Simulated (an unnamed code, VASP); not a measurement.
# PbI2 in two plane-wave programs

Wanted: the spread between two codes on one cell, functional and k mesh. The cell is taken from a series of runs on this material, whose earlier steps may have relaxed, scaled, displaced or heated it; both programs get it as it stands.

Main program and level: unnamed code; plane waves, with VASP 6.6.1 beside it; PBEsol.

## 1. Set-up

It takes space group P-3m1 (No. 164, trigonal). The conventional cell has a = 4.547 Å, b = 4.547 Å, c = 7.058 Å, α = 90.00°, β = 90.00°, γ = 120.00°. Pb has 6 I at 3.22 Å nearest. Nearest to I lie 3 Pb at 3.22 Å. Farther neighbours and most contacts between anions are not listed.

## 2. The unnamed code: dielectric response, PBEsol

The unnamed code runs on its PAW soft_1 files.

The response to a field tests empty states and converges slowly with the mesh.

input.yaml

```yaml
crystal:
  lattice:
    - [4.5468475637, 0.0, 0.0]
    - [-2.2734237819, 3.9376854973, 0.0]
    - [0.0, 0.0, 7.0578070174]
  atoms:
    - { symbol: Pb, position: [0.0, 0.0, 0.0] }
    - { symbol: I, position: [0.6666666667, 0.3333333333, 0.7365326306] }
    - { symbol: I, position: [0.3333333333, 0.6666666667, 0.2634673694] }
kpoints:
  mp_grid: { grid: [6, 6, 3] }
scf:
  occupations: { method: fixed }
hamiltonian:
  xc: pbesol
  pseudopotentials: { kind: paw, paw: { folder: soft_1 }, xc_functional: pbe }
dielectric: {}
```

On the command line:

```sh
$ dft run input.yaml --threads 4 --pin off --max-ram 8192MiB --backend cpu --events-out ev --progress --plain --runs-dir out
```

Numbers of over 12 decimals in the logs are rounded to 6 here.

What it wrote:

```text
Engine: dft, x86_64-unknown-linux-gnu
Pseudopotentials: kind: paw
Pseudopotential: Pb, paw, valence charge 14, recommended cutoff 420 eV (normal), soft_1/Pb.paw
Pseudopotential: I, paw, valence charge 17, recommended cutoff 420 eV (normal), soft_1/I.paw
Functional definition: PBEsol
  exchange = pbesol_x
  correlation = pbesol_c
Crystal: 3 atoms, lattice volume = 126.363 Å³
Basis set: ecut = 420 eV, 2465 PW (Γ), exchange–correlation on 64×64×96 points (8 copies of the dense FFT grid, shifted against one another)
Bands: 29, of which v1, the nominal top of the filled ones, is band 24 counted from 1 (23 counted from 0)
Symmetry: 12 space group operations
k-points: 34 of 108 (irreducible under 2 space group operations, time reversal used)
Non-local potential: Pb, projectors of the file, l = 0: 2, l = 1: 2, l = 2: 2, l = 3: 1
Non-local potential: I, projectors of the file, l = 0: 2, l = 1: 2, l = 2: 2, l = 3: 1
PAW form: soft (Blöchl's): semilocal exchange-correlation on the pseudo side does not see the compensation charge
PAW frozen core: Pb, regenerated for the run's functional, and the local potential with it (the file was generated under x = pbe(κ = 0.804, μ = 0.219515), c = pbe(β = 0.066725))
PAW frozen core: I, regenerated for the run's functional, and the local potential with it (the file was generated under x = pbe(κ = 0.804, μ = 0.219515), c = pbe(β = 0.066725))
PAW one-centre angular grid: Pb, 590 points (default); XC on 64 Gauss nodes
PAW one-centre angular grid: I, 590 points (default); XC on 64 Gauss nodes
Initial density: superposition of atomic densities (chi_scale 0.1, normalization cell, long waves kept (reshape's long-wave potential 0.06 eV rms))
Initial wavefunctions: pseudopotential atomic-orbital guess
Functional: x = pbesol(κ = 0.804, μ = 0.123457), c = pbesol(β = 0.046)
SCF iter   1: F=—  HF=-26623.821454 eV  |F-HF|=—  |Δ(HF+E_count)|=         —  Δρ=1.20e-2  dr2=2.99e-1  ethr=3.10e-3  ⟨swp⟩=5.5  Hψ=3694  notcnv=0  defer=86
preconditioner: auto → Resta (q_TF=auto, 2.322 Å⁻¹)  ε∞=2.7  [insulator: Δε(μ)=2.162 eV  Ē_g=13.489 eV  n_scr=22 (ndim 8)  ℏωp=17.5 eV  f_vac=0.101  ε∞_Penn≈2.7]
SCF iter   2: F=—  HF=-26623.764908 eV  |F-HF|=—  |Δ(HF+E_count)|=   5.65e-2  Δρ=5.86e-3  dr2=3.72e-2  ethr=6.23e-4  ⟨swp⟩=3.1  Hψ=1881  notcnv=0  defer=96
SCF iter   3: F=—  HF=-26623.772659 eV  |F-HF|=—  |Δ(HF+E_count)|=   7.75e-3  Δρ=2.58e-3  dr2=7.48e-3  ethr=7.75e-5  ⟨swp⟩=2.0  Hψ=1022  notcnv=0  defer=100
SCF iter   4: F=—  HF=-26623.775221 eV  |F-HF|=—  |Δ(HF+E_count)|=   2.56e-3  Δρ=2.69e-4  dr2=9.96e-5  ethr=1.56e-5  ⟨swp⟩=2.9  Hψ=1385  notcnv=0  defer=100
SCF iter   5: F=—  HF=-26623.775348 eV  |F-HF|=—  |Δ(HF+E_count)|=   1.27e-4  Δρ=9.64e-5  dr2=1.48e-5  ethr=2.07e-7  ⟨swp⟩=2.1  Hψ=1444  notcnv=0  defer=100
SCF iter   6: F=—  HF=-26623.775369 eV  |F-HF|=—  |Δ(HF+E_count)|=   2.17e-5  Δρ=2.08e-5  dr2=8.60e-7  ethr=3.08e-8  ⟨swp⟩=3.0  Hψ=1781  notcnv=0  defer=100
SCF iter   7: F=—  HF=-26623.775371 eV  |F-HF|=—  |Δ(HF+E_count)|=   1.16e-6  Δρ=5.99e-6  dr2=8.14e-8  ethr=1.79e-9  ⟨swp⟩=2.0  Hψ=1279  notcnv=0  defer=98
SCF iter   8: F=—  HF=-26623.775371 eV  |F-HF|=—  |Δ(HF+E_count)|=   2.40e-7  Δρ=2.12e-6  dr2=5.89e-9  ethr=1.70e-10  ⟨swp⟩=3.0  Hψ=1914  notcnv=0  defer=99
SCF iter   9: F=—  HF=-26623.775371 eV  |F-HF|=—  |Δ(HF+E_count)|=   9.92e-9  Δρ=6.66e-7  dr2=8.84e-10  ethr=1.23e-11  ⟨swp⟩=2.0  Hψ=1768  notcnv=0  defer=99
SCF iter  10: F=-26623.775371 eV  HF=-26623.775371 eV  |F-HF|=9.09e-11  |Δ(HF+E_count)|=   1.74e-9  Δρ=1.95e-7  dr2=7.09e-11  ethr=1.00e-12  ⟨swp⟩=10.9  Hψ=5538  notcnv=0
SCF 1 converged in 10 iterations: F = -26623.775371 eV  dr2 = 7.09e-11
  greatest PAW one-centre occupation: 0.999 electrons in one spin orbital (limit 2), on the I atom at site 2 (counted from 0), in its partial waves of l = 2
NSCF: frozen V_eff on 4 k-points
DFPT response loops at Γ: preconditioner auto → Resta (q_TF=auto, 2.322 Å⁻¹)  ε∞=5.1 (no band partly filled); β = 1.00, the filter's whole step (`scf.mixing.beta` (0.50) is not read by the response loops at its default; to damp them type it under 1.00, their step now; it binds the ground state too); Broyden in place of MSR1
── the response to a field inside a basis, on 6×6×4 k-points: an SCF that follows is theirs, and a resumed run solves both again ──
Bands: 25, of which v1, the nominal top of the filled ones, is band 24 counted from 1 (23 counted from 0)
k-points: 42 of 144 (irreducible under 4 space group operations)
Initial density: handed on by an earlier stage of this run
Initial wavefunctions: pseudopotential atomic-orbital guess (no wavefunctions were taken with the density)
Eigensolver: Dense (42 Hₖ)
SCF iter   1: F=—  HF=-26623.744889 eV  |F-HF|=—  |Δ(HF+E_count)|=         —  Δρ=1.06e-4  dr2=5.71e-6  ethr=1.00e-1
preconditioner: auto → Resta (q_TF=auto, 2.322 Å⁻¹)  ε∞=3.2  [insulator: Δε(μ)=2.456 eV  Ē_g=11.694 eV  n_scr=22 (ndim 8)  ℏωp=17.5 eV  f_vac=0.119  ε∞_Penn≈3.2]
SCF iter   2: F=—  HF=-26623.744897 eV  |F-HF|=—  |Δ(HF+E_count)|=   7.97e-6  Δρ=5.71e-5  dr2=1.69e-6  ethr=1.19e-8
SCF iter   3: F=-26623.744901 eV  HF=-26623.744900 eV  |F-HF|=7.25e-8  |Δ(HF+E_count)|=   3.53e-6  Δρ=6.52e-6  dr2=9.13e-8  ethr=3.52e-9
SCF 1 converged in 3 iterations: F = -26623.744901 eV  dr2 = 9.13e-8
DFPT response loops at Γ: preconditioner auto → Resta (q_TF=auto, 2.322 Å⁻¹)  ε∞=4.9 (no band partly filled); β = 1.00, the filter's whole step (`scf.mixing.beta` (0.50) is not read by the response loops at its default; to damp them type it under 1.00, their step now; it binds the ground state too); Broyden in place of MSR1
SCF converged after 10 iterations
Free energy (F): -26623.775371 eV
Harris-Foulkes:  -26623.775371 eV  (|F-HF|=9.09e-11)
Internal energy: -26623.775371 eV  (E = F + TS)
E sigma→0 (E₀):  -26623.775371 eV
Fermi energy:    4.947792 eV
--- Per-component energies (eV) ---
  E_band       = -874.993877
  E_kinetic    = 609.895729
  E_local      = -5856.301398  (includes V_loc(G=0)·N_el)
  E_nonlocal   = 541.687718
  E_hartree    = 2555.875575
  E_xc         = -419.096993
  E_vxc        = -360.217839  (∫ρ·V_xc dr)
  E_paw        = -19646.627818  (= ΣΔE_a)
  E_vpaw       = -921.804458  (= ΣTr[D̂ρ^β])
  E_aug_tail   = -0.004962  (compensation charges beyond the density's cutoff)
  E_ewald      = -4410.089663
  E_core_change = 0.886442  (= ΣΔE_core)
  E_smearing   = -0.000000  (= −TS)
  E_closure    = 0.000000  (closes the sum)
  Σ components = -26623.775371   (vs F -26623.775371, Δ=0.00e0)
--- Band table (eV; the first three rows and the last of 34) ---
  k-point 0: bands = [... 20 lower, 4.0350, 4.1416, 4.1416, 4.2863, 7.4343, 8.3636, 8.3636, 11.2549, ... 1 higher]
  k-point 1: bands = [... 20 lower, 3.9319, 4.2744, 4.2744, 4.9003, 7.2483, 8.2344, 8.2344, 11.4025, ... 1 higher]
  k-point 2: bands = [... 20 lower, 3.5999, 4.3156, 4.3724, 4.8110, 7.7991, 8.2537, 8.5331, 11.3433, ... 1 higher]
  k-point 33: bands = [... 20 lower, 2.8870, 3.7429, 4.2299, 4.7549, 8.1961, 8.7919, 9.1233, 10.8547, ... 1 higher]
--- Dielectric response (ions clamped): 3 representative field directions + reference, inside a basis on a mesh of 144 k-points (Σ response iterations 18) ---
  ε∞ (high-frequency dielectric tensor):
        6.783156     0.000000     0.000000
        0.000000     6.783156     0.000000
        0.000000     0.000000     4.967786
  Born effective charges Z* (e; rows j = field, columns β = displacement):
    site 0:
         4.05779    0.00000    0.00000
         0.00000    4.05779    0.00000
         0.00000    0.00000    1.75938
    site 1:
        -2.02890   -0.00000   -0.00000
        -0.00000   -2.02890   -0.00000
        -0.00000   -0.00000   -0.87969
    site 2:
        -2.02890   -0.00000   -0.00000
        -0.00000   -2.02890   -0.00000
        -0.00000   -0.00000   -0.87969
  Z* charge neutrality: 1.069e-2 e pre-enforcement
  solved inside a basis spanned on kpoints, on 6×6×4 k-points, its susceptibility summed on 12×12×6: ε∞ is read to err by 2.6e-2, Z* by 3.0e-2 e (field_mesh: kpoints solves on kpoints); Z* is corrected for what the basis lacks
```

Wall time 14 s (4 threads of AMD EPYC 9R45 (Zen 5), shared host); peak memory 0.9 GiB.

Reading the cycles: dr2 is the Hartree energy of the density residual (eV), the measure of convergence; HF is the Harris–Foulkes estimate of the energy, which meets the free energy F at convergence.

## 3. VASP: dielectric response, PBEsol

The same cell, functional and mesh now go to VASP, with its own data sets.

Lines of VASP's logs that name or quote its potential files are left out.

INCAR

```
PREC     = Accurate       # precision mode
ENCUT    = 520            # plane-wave cutoff, eV
EDIFF    = 1E-8           # SCF threshold, eV
ISMEAR   = 0              # smearing method
SIGMA    = 0.01           # smearing width, eV
LREAL    = False          # projectors in reciprocal space
LASPH    = True           # aspherical terms in the spheres
NELM     = 80             # most SCF steps
ALGO     = Normal         # electronic algorithm
ISIF     = 2              # what is computed and relaxed
LWAVE    = False          # write WAVECAR
LCHARG   = False          # write CHGCAR
GGA      = PS             # functional
LEPSILON = True           # dielectric tensor by DFPT
```

POSCAR

```
PbI2
1.0
    4.5468475637      0.0000000000      0.0000000000
   -2.2734237819      3.9376854973      0.0000000000
    0.0000000000      0.0000000000      7.0578070174
Pb I
1 2
Direct
    0.0000000000      0.0000000000      0.0000000000
    0.6666666667      0.3333333333      0.7365326306
    0.3333333333      0.6666666667      0.2634673694
```

KPOINTS

```
Automatic mesh
0
Gamma
  6 6 3
```

Potentials, in the order of the species: Pb_d and I (PBE family, release 64).

On the command line:

```sh
$ mpirun -np 1 vasp_std > vasp.out
```

What it wrote:

```text
[banner, memory and clock lines left out]
POSCAR found type information on POSCAR PbI
 POSCAR found :  2 types and       3 ions
|                                                                             |
|                                                                             |
|     You enforced a specific xc type in the INCAR file but a different       |
|     [... a line on the potential file left out ...]
|     I HOPE YOU KNOW WHAT YOU ARE DOING!                                     |
|                                                                             |

 LDA part: xc-table for (Slater+PW92), standard interpolation
 POSCAR, INCAR and KPOINTS ok, starting setup
 FFT: planning ... GRIDC
 FFT: planning ... GRID_SOFT
 FFT: planning ... GRID
 WAVECAR not read
 entering main loop
N       E                     dE             d eps       ncg     rms          rms(c)
DAV:   1     0.230600804052E+03    0.23060E+03   -0.11896E+04   620   0.137E+03
DAV:   2     0.136473011127E+02   -0.21695E+03   -0.21179E+03   714   0.328E+02
DAV:   3    -0.874370251677E+01   -0.22391E+02   -0.22134E+02   798   0.109E+02
DAV:   4    -0.948648546031E+01   -0.74278E+00   -0.74129E+00   810   0.230E+01
DAV:   5    -0.949959378705E+01   -0.13108E-01   -0.13106E-01   792   0.291E+00    0.368E+00
DAV:   6    -0.934414366348E+01    0.15545E+00   -0.39031E-01   778   0.485E+00    0.242E+00
DAV:   7    -0.933760816465E+01    0.65355E-02   -0.15616E-01   752   0.220E+00    0.936E-01
DAV:   8    -0.933762862712E+01   -0.20462E-04   -0.21082E-02   664   0.139E+00    0.217E-01
DAV:   9    -0.933770213748E+01   -0.73510E-04   -0.22571E-03   676   0.393E-01    0.876E-02
DAV:  10    -0.933775671479E+01   -0.54577E-04   -0.25011E-04   638   0.141E-01    0.240E-02
[... 139 further cycles ...]
RMM:   7    -0.153274779227E+01   -0.82900E-02   -0.10278E-03  1008   0.200E-01    0.410E-02
RMM:   8    -0.153386627846E+01   -0.11185E-02    0.46758E-04  1087   0.831E-02    0.232E-02
RMM:   9    -0.153414728593E+01   -0.28101E-03    0.59120E-05  1007   0.415E-02    0.941E-03
RMM:  10    -0.153406033014E+01    0.86956E-04    0.26834E-04  1101   0.189E-02    0.287E-03
RMM:  11    -0.153410185200E+01   -0.41522E-04    0.96441E-05  1108   0.527E-03    0.132E-03
RMM:  12    -0.153409948535E+01    0.23667E-05    0.53664E-05  1023   0.245E-03    0.673E-04
RMM:  13    -0.153411544648E+01   -0.15961E-04    0.20520E-05  1108   0.102E-03    0.113E-04
RMM:  14    -0.153411580325E+01   -0.35677E-06    0.83225E-06   885   0.383E-04    0.793E-05
RMM:  15    -0.153411454365E+01    0.12596E-05    0.45134E-06   793   0.180E-04    0.126E-05
RMM:  16    -0.153411460563E+01   -0.61983E-07    0.35059E-07   425   0.799E-05    0.531E-06
[... lines that VASP prints between these steps are left out ...]
```

[end of part 1 of 2]

[Lines on the potential files, build, host, timing and source positions are cut from VASP's logs without a mark.]

[Logs are printed without paths, hosts, clocks, repeated set-up lines and the standing remarks that a program may print on its own settings, such as how far it seeks lower states.]

[Hosts, paths, dates, database ids (printed as entryN), source tags and the programs' standing remarks are cut or masked in the printed files.]

[VASP runs that did not converge can be left out without a line of their own.]
